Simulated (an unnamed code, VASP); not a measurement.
**Si54BN72 (start site: B_i (void)): VASP beside the unnamed code**

Wanted: the spread between two codes on one cell, functional and k mesh. The cell is taken from a series of runs on this material, whose earlier steps may have relaxed, scaled, displaced or heated it; both programs get it as it stands.

Program: the unnamed code. Level of theory: plane waves, with VASP 6.6.1 beside it; PBEsol. Results are calculated unless marked as measured.

## 1. The starting structure

The cell holds 127 atoms: 54 Si, 72 N and 1 B. Cell: a = 13.206 Å, b = 13.206 Å, c = 8.731 Å, α = 90.0°, β = 90.0°, γ = 120.0°. It derives from Si3N4 (Si3N4 (P6_3/m)). Nearest the centre at fractional (0.000, 1.000, 0.667): B127 at 1.04 Å, Si28 at 2.38 Å, N112 at 2.51 Å, Si33 at 2.52 Å, N102 at 2.53 Å, N87 at 2.61 Å, N117 at 2.65 Å, N121 at 2.67 Å.

## 2. The unnamed code: single point, PBEsol

The unnamed code runs on its PAW soft_1 files.

With cell and atoms fixed, the geometry can't cause a difference; cores, projectors, grids and the points listed under the comparison can.

Contents of input.yaml:

```yaml
crystal:
  checkpoint: "../qm1.relax.run"
  host: checkpoint
basis:
  ecutwfc: 420
  xc_grid: 2
hamiltonian:
  xc: pbesol
  pseudopotentials: { kind: paw, paw: { folder: soft_1 }, xc_functional: pbe }
kpoints:
  mp_grid: { grid: [2, 2, 2], shift: [0.5, 0.5, 0.5] }
scf:
  occupations: { method: fermi_dirac, width: 0.01 }
  max_iter: 100
output:
  forces: true
  eigenvalues: true
  charged_corrections: { defect_position: [0.0, 1.0, 0.666667] }
checkpoint:
  read: "../qm1.relax.run"
  write: "../qm1.point_neutral.run"
  compress: false
  write_wavefunctions: false
  write_every: 100000
magnetization:
  spin_polarized: true
  initial_magnetization: 1
  spin_locking: { lock_magnetization: hard }
```

Started as:

```console
> dft run input.yaml --threads 4 --pin off --max-ram 15073MiB --backend cpu --events-out ev --progress --plain --runs-dir out
```

Numbers of over 12 decimals in the logs are rounded to 6 here.

What it wrote:

```text
checkpoint.read: neither the saved density nor the saved orbitals are used: the state is of another total charge, and does not settle where this run's electrons and spins go. The run starts from its atoms. Which states do: the manual's quickstart, A charge series.
crystal.checkpoint: the structure is that of <dir>, a `relax` run, at its step 26: its result, under pbesol at a charge of -1 e; 127 atoms read, 0 with a starting moment; this deck's charge is 0 e; no density is read with it (checkpoint.read); crystal.structure_sha256 for this input is
Engine: dft, aarch64-unknown-linux-gnu
Pseudopotentials: kind: paw
Pseudopotential: Si, paw, valence charge 4, recommended cutoff 420 eV (normal), soft_1/Si.paw
Pseudopotential: N, paw, valence charge 5, recommended cutoff 420 eV (normal), soft_1/N.paw
Pseudopotential: B, paw, valence charge 3, recommended cutoff 420 eV (normal), soft_1/B.paw
Functional definition: PBEsol
  exchange = pbesol_x
  correlation = pbesol_c
Crystal: 127 atoms, lattice volume = 1318.628 Å³
Basis set: ecut = 420 eV, 25805 PW (Γ), exchange–correlation on 180×180×120 points (8 copies of the dense FFT grid, shifted against one another)
Bands: 417, of which v1, the nominal top of the filled ones, is band 290 counted from 1 (289 counted from 0)
Symmetry: 1 space group operations
Space group: P1 (ITA 1), of the structure as read, at distance tolerance 1.1e-4 Å
Magnetic group: BNS 1.1 (UNI 1), of the structure as read, at distance tolerance 1.1e-4 Å
k-points: 4 of 8 (time reversal used)
Non-local potential: Si, projectors of the file, l = 0: 2, l = 1: 2, l = 2: 1
Non-local potential: N, projectors of the file, l = 0: 2, l = 1: 2, l = 2: 1
Non-local potential: B, projectors of the file, l = 0: 2, l = 1: 2, l = 2: 1
PAW form: soft (Blöchl's): semilocal exchange-correlation on the pseudo side does not see the compensation charge
PAW frozen core: Si, regenerated for the run's functional, and the local potential with it (the file was generated under x = pbe(κ = 0.804, μ = 0.219515), c = pbe(β = 0.066725))
PAW frozen core: N, regenerated for the run's functional, and the local potential with it (the file was generated under x = pbe(κ = 0.804, μ = 0.219515), c = pbe(β = 0.066725))
PAW frozen core: B, regenerated for the run's functional, and the local potential with it (the file was generated under x = pbe(κ = 0.804, μ = 0.219515), c = pbe(β = 0.066725))
PAW one-centre angular grid: Si, 110 points (default); XC on 64 Gauss nodes
PAW one-centre angular grid: N, 110 points (default); XC on 64 Gauss nodes
PAW one-centre angular grid: B, 110 points (default); XC on 64 Gauss nodes
Initial density: superposition of atomic densities (chi_scale 0.1, normalization cell, long waves kept (reshape's long-wave potential 0.20 eV rms))
Starting moments: Σ|m| = 1 μB on 127 of 127 sites
Initial wavefunctions: pseudopotential atomic-orbital guess
Functional: x = pbesol(κ = 0.804, μ = 0.123457), c = pbesol(β = 0.046)
SCF iter   1: F=—  HF=-61203.192248 eV  |F-HF|=—  |Δ(HF+E_count)|=         —  Δρ=7.34e-2 (↑7.34e-2 ↓7.34e-2)  dr2=2.97e2  dr2_m=1.66e-1  M=1.000 μB ∫|m|=1.028 μB  β_m=0.30  ethr=3.10e-3  ⟨swp⟩=6.0  Hψ=14828  notcnv=0  defer=398
preconditioner: auto → Resta (q_TF=auto, 2.379 Å⁻¹)  ε∞=3.6  [insulator: Δε(μ)=1.182 eV  Ē_g=15.214 eV  σ=0.010 eV  W_gap=1.00  n_scr=282 (ndim 8)  ℏωp=24.6 eV  f_vac=0.008  D(μ)=0.00/eV (n_scr^D=0)  ε∞_Penn≈3.6]
spin=Collinear: Resta preconditioning applied to the charge; magnetization (m = ρ↑ − ρ↓) channel mixes plain (no charge-response kernel on spin).
SCF iter   2: F=—  HF=-61131.683298 eV  |F-HF|=—  |Δ(HF+E_count)|=    7.15e1  Δρ=3.76e-2 (↑3.76e-2 ↓3.75e-2)  dr2=7.52e1  dr2_m=6.77e-2  M=1.000 μB ∫|m|=1.021 μB  β_m=0.44  ethr=3.10e-3  ⟨swp⟩=3.0  Hψ=6212  notcnv=0  defer=974
SCF iter   3: F=—  HF=-61110.452746 eV  |F-HF|=—  |Δ(HF+E_count)|=    2.12e1  Δρ=1.40e-2 (↑1.40e-2 ↓1.39e-2)  dr2=5.46e0  dr2_m=1.25e-2  M=1.000 μB ∫|m|=1.335 μB  β_m=0.69  ethr=3.10e-3  ⟨swp⟩=2.9  Hψ=5369  notcnv=0  defer=984
SCF iter   4: F=—  HF=-61109.581304 eV  |F-HF|=—  |Δ(HF+E_count)|=   8.71e-1  Δρ=2.16e-3 (↑1.79e-3 ↓2.16e-3)  dr2=1.75e-1  dr2_m=1.92e-3  M=1.000 μB ∫|m|=1.170 μB  β_m=0.69  ethr=9.42e-4  ⟨swp⟩=3.8  Hψ=5164  notcnv=0  defer=984
SCF iter   5: F=—  HF=-61109.594900 eV  |F-HF|=—  |Δ(HF+E_count)|=   1.36e-2  Δρ=8.22e-4 (↑7.20e-4 ↓8.22e-4)  dr2=3.40e-2  dr2_m=5.10e-4  M=1.000 μB ∫|m|=1.113 μB  β_m=0.74  ethr=3.02e-5  ⟨swp⟩=3.8  Hψ=5084  notcnv=0  defer=984
SCF iter   6: F=—  HF=-61109.608423 eV  |F-HF|=—  |Δ(HF+E_count)|=   1.35e-2  Δρ=3.18e-4 (↑3.18e-4 ↓3.06e-4)  dr2=6.06e-3  dr2_m=6.25e-5  M=1.000 μB ∫|m|=1.073 μB  β_m=0.84  ethr=5.87e-6  ⟨swp⟩=3.0  Hψ=4962  notcnv=0  defer=984
[...]
k-point 2 ↑: bands = [... 286 lower, 7.9914, 8.0773, 8.2194, 8.3844, 10.0365, 12.4162, 12.6041, 12.7397, ... 123 higher]
  k-point 3 ↓: bands = [... 286 lower, 7.9976, 8.0864, 8.2238, 9.0980, 10.2349, 12.5026, 12.6344, 12.7500, ... 123 higher]
```

Wall time 7.3 min (4 threads of Arm Neoverse V2, shared host); peak memory 9.9 GiB.

## 3. VASP: single point, PBEsol

The same cell, functional, mesh and smearing now go to VASP, with its own data sets.

Lines of VASP's logs that name or quote its potential files are left out.

Contents of INCAR:

```
SYSTEM = Si54BN72
PREC = Accurate
ENCUT = 520
EDIFF = 1E-06
NELM = 200
ISMEAR = -1
SIGMA = 0.01
LREAL = Auto
ALGO = Normal
GGA = PS
NBANDS = 384
ISPIN = 2
MAGMOM = 0 0 0 0 0 0 0 0 0 0 0 0 0 0 0 0 0 0 0 -0 -0 0 -0 0 0 0 0 0.02 0 0 0 0 0.02 0 0 0 0 0 0 0 -0 0 0 0 0 0 0 0 0 0 0 0 0 0 0 0 0 0 0 -0 0 0 -0 0 0 0 0 0 0 0 0 0 0 0 0 0 0 -0 0 0 0 0.01 0 0 0 0 0.01 -0 0 -0 0 0 0.04 0.02 0 0 0.04 0 0 0 0 0.04 0 0 0 0 0 0 0 0 -0 -0 0 -0 0 0 0.04 0 0 0 0.03 0 0 0 0 -0 0.18
LORBIT = 11
LWAVE = .FALSE.
LCHARG = .FALSE.
ISIF = 2
ISYM = 0
NUPDOWN = 1
LASPH = .TRUE.
GGA_COMPAT = .FALSE.
KPAR = 4
```

Contents of POSCAR:

```
Si54BN72
1.0
   11.4366858822      6.6029736727      0.0000000000
  -11.4366858822      6.6029736727      0.0000000000
    0.0000000000      0.0000000000      8.7307673276
Si N B
54 72 1
Direct
    0.0196419930      0.8073653591      0.2505712691
    0.3530871998      0.4722132241      0.2506805719
[... 1 atom line left out ...]
    0.2137959338      0.0204570729      0.0836901526
[... 4 atom lines left out ...]
    0.8062643536      0.7868290776      0.0837397670
    0.1952326858      0.2142656892      0.2492517613
[... 4 atom lines left out ...]
    0.7855239497      0.9792585768      0.2504098679
[... 2 atom lines left out ...]
    0.9807350685      0.1929341996      0.0836636965
    0.0182213855      0.8086160203      0.5837405293
[... 2 atom lines left out ...]
    0.2168949193      0.0192374904      0.4172461054
[... 4 atom lines left out ...]
    0.8035354690      0.7823403847      0.4155202844
    0.1598309084      0.1814466814      0.5835630569
[... 4 atom lines left out ...]
    0.8062559776      0.9761013665      0.5840541572
[... 2 atom lines left out ...]
    0.9841308252      0.2042760020      0.4078731477
    0.0196570390      0.8073973896      0.9168745487
[... 2 atom lines left out ...]
    0.2168916800      0.0192468146      0.7501140852
[... 4 atom lines left out ...]
    0.8035037305      0.7823556723      0.7519947326
    0.1951776341      0.2141996030      0.9180998246
[... 4 atom lines left out ...]
    0.7853901258      0.9791639323      0.9172693070
[... 2 atom lines left out ...]
    0.9840686560      0.2042268124      0.7594709747
[... 8 atom lines left out ...]
    0.8794230587      0.7876284896      0.2498001768
    0.0906901479      0.8808276785      0.0837343378
[... 4 atom lines left out ...]
    0.7915742285      0.9107736740      0.0838428511
    0.2113087462      0.0905216100      0.2514732524
[... 2 atom lines left out ...]
    0.1196100459      0.2084055979      0.0836849350
[... 4 atom lines left out ...]
    0.9074487650      0.1208871310      0.2504274625
    0.0003757234      0.6687270123      0.5837479309
    0.3199623073      0.3217887852      0.5837199885
    0.6780938095      0.9995056499      0.5838593334
[... 5 atom lines left out ...]
    0.8744753527      0.7811834597      0.5837492471
    0.0905755151      0.8812301846      0.4170298564
[... 4 atom lines left out ...]
    0.7804494238      0.9007459719      0.4092605473
    0.2254494668      0.0927999017      0.5836756455
[... 2 atom lines left out ...]
    0.1219751537      0.2215647763      0.4057372192
[... 4 atom lines left out ...]
    0.9221257449      0.1314405847      0.5836295284
    0.0001205907      0.6674951217      0.9169761908
[... 1 atom line left out ...]
    0.6662767917      0.9997732905      0.9189885870
    0.0006947932      0.3407141686      0.7531398728
    0.3365046166      0.9987929445      0.7523527229
    0.6637129578      0.6624559812      0.7510238030
[... 2 atom lines left out ...]
    0.8794537830      0.7877110103      0.9176777978
    0.0905788190      0.8812415639      0.7504151129
[... 4 atom lines left out ...]
    0.7797092905      0.9002957547      0.7585660133
    0.2113201545      0.0905019257      0.9159421956
[... 2 atom lines left out ...]
    0.1218150042      0.2212676039      0.7615563172
[... 4 atom lines left out ...]
    0.9073870482      0.1207923030      0.9168978366
    0.9848089639      0.0474663659      0.5840980189
```

Contents of KPOINTS:

```
Points of the shifted mesh
8
Reciprocal
 0.2500000000  0.2500000000  0.2500000000 1
 0.2500000000  0.2500000000  0.7500000000 1
 0.2500000000  0.7500000000  0.2500000000 1
 0.2500000000  0.7500000000  0.7500000000 1
 0.7500000000  0.2500000000  0.2500000000 1
 0.7500000000  0.2500000000  0.7500000000 1
 0.7500000000  0.7500000000  0.2500000000 1
 0.7500000000  0.7500000000  0.7500000000 1
```

Potentials, in the order of the species: Si, N and B (PBE family, release 64).

Started as:

```console
> mpirun -np 16 vasp_std
```

What it wrote:

```text
[banner, memory and clock lines left out]
running   16 mpi-ranks, on    1 nodes
[...]
|                                                                             |
|           W    W    AA    RRRRR   N    N  II  N    N   GGGG   !!!           |
|           W    W   A  A   R    R  NN   N  II  NN   N  G    G  !!!           |
|           W    W  A    A  R    R  N N  N  II  N N  N  G       !!!           |
|           W WW W  AAAAAA  RRRRR   N  N N  II  N  N N  G  GGG   !            |
|           WW  WW  A    A  R   R   N   NN  II  N   NN  G    G                |
|           W    W  A    A  R    R  N    N  II  N    N   GGGG   !!!           |
|                                                                             |
|     For optimal performance we recommend to set                             |
|       NCORE = 2 up to number-of-cores-per-socket                            |
|     NCORE specifies how many cores store one orbital (NPAR=cpu/NCORE).      |
|     This setting can greatly improve the performance of VASP for DFT.       |
[...]
|                                                                             |
|     You enforced a specific xc type in the INCAR file but a different       |
|     [... a line on the potential file left out ...]
|     I HOPE YOU KNOW WHAT YOU ARE DOING!                                     |
|                                                                             |

 LDA part: xc-table for (Slater+PW92), standard interpolation
 POSCAR, INCAR and KPOINTS ok, starting setup
[...]
entering main loop
       N       E                     dE             d eps       ncg     rms          rms(c)
DAV:   1     0.270686135940E+04    0.27069E+04   -0.28615E+05 12360   0.140E+03
DAV:   2    -0.955566811444E+03   -0.36624E+04   -0.35150E+04 15048   0.300E+02
DAV:   3    -0.121840872045E+04   -0.26284E+03   -0.26063E+03 14872   0.823E+01
DAV:   4    -0.122431928303E+04   -0.59106E+01   -0.58865E+01 15536   0.126E+01
[...]
DAV:  17    -0.108312341523E+04   -0.14770E-04   -0.14882E-05 13952   0.585E-03    0.440E-03
DAV:  18    -0.108312341758E+04   -0.23596E-05   -0.22658E-06 11200   0.256E-03    0.285E-03
DAV:  19    -0.108312341820E+04   -0.61865E-06   -0.84633E-07  9592   0.138E-03
   1 F= -.10831234E+04 E0= -.10831234E+04  d E =-.105294E-11  mag=     1.0000
```

OUTCAR, selected parts (step 3):

```text
 magnetization (x)
# of ion       s       p       d       tot
------------------------------------------
    1        0.000   0.000   0.000   0.000
    2        0.000   0.000   0.000   0.000
    3       -0.000   0.000   0.000   0.000
    4        0.000   0.000   0.000   0.000
    5       -0.000   0.000   0.000  -0.000
    6       -0.000   0.000   0.000   0.000
[...]
125        0.000   0.000   0.000   0.000
  126       -0.000  -0.000   0.000  -0.000
  127        0.013   0.253   0.000   0.266
--------------------------------------------------
tot          0.044   0.575   0.000   0.619
```

The run ends at a pressure of 0.75 GPa, with forces up to 3.5 eV/Å.

## 4. Side by side

Known differences besides the potentials themselves: VASP starts from the moments at which the unnamed code ended; the cutoff is 420 eV in the unnamed code and 520 eV in VASP (PREC = Accurate, projectors in real space); the unnamed code makes its cores anew for this functional, VASP keeps those of its PBE data sets; site moments are counted in spheres of each program's own size. Total energies have different zeros and are not compared.

Both answers:

| quantity | unnamed code | VASP | difference |
| --- | --- | --- | --- |
| total moment, fixed by the input (μB) | 1.00 | 1.00 | 0.00 |
| moment on B127 (μB) | 0.18 | 0.27 | -0.09 |

Forces on 10 of the 127 atoms, those with the largest forces and the largest differences (eV/Å; atoms numbered as in POSCAR):

| atom | unnamed code x, y, z | VASP x, y, z |
| --- | --- | --- |
| Si20 | -0.067, 0.191, -0.005 | -0.090, 0.205, -0.005 |
| Si28 | 0.860, 2.704, 0.008 | 0.855, 2.726, 0.008 |
| Si33 | -2.636, -2.367, -0.023 | -2.643, -2.363, -0.024 |
| N80 | -0.095, -0.369, -0.001 | -0.099, -0.398, -0.001 |
| N93 | 0.316, 0.893, 1.151 | 0.324, 0.894, 1.142 |
| N97 | 0.191, -0.785, 1.165 | 0.198, -0.787, 1.166 |
| N102 | 1.426, -0.936, 0.012 | 1.411, -0.928, 0.012 |
| N117 | 0.328, 0.916, -1.158 | 0.336, 0.918, -1.149 |
| N121 | 0.186, -0.776, -1.163 | 0.194, -0.778, -1.164 |
| B127 | -0.446, 0.637, -0.008 | -0.421, 0.627, -0.008 |

The forces differ by 4.8 meV/Å r.m.s., which is 1.4 % of the r.m.s. force of 0.351 eV/Å (both taken over all components).

## 5. Summary of results

```
r.m.s. force difference (single point, PBEsol) : 1.4 % of the r.m.s. force
```

What this shows: The r.m.s. force difference is 1.4 % of the r.m.s. force (single point, PBEsol), within the 3 % picked in this series as the mark of a large difference. Such differences can come from data sets, numerical settings and the points named under the comparisons, not from the functional's error against experiment.

[Lines on the potential files, build, host, timing and source positions are cut from VASP's logs without a mark.]

[Logs are printed without paths, hosts, clocks, repeated set-up lines and the standing remarks that a program may print on its own settings, such as how far it seeks lower states.]

[Hosts, paths, dates, database ids (printed as entryN), source tags and the programs' standing remarks are cut or masked in the printed files.]

[VASP runs that did not converge can be left out without a line of their own.]
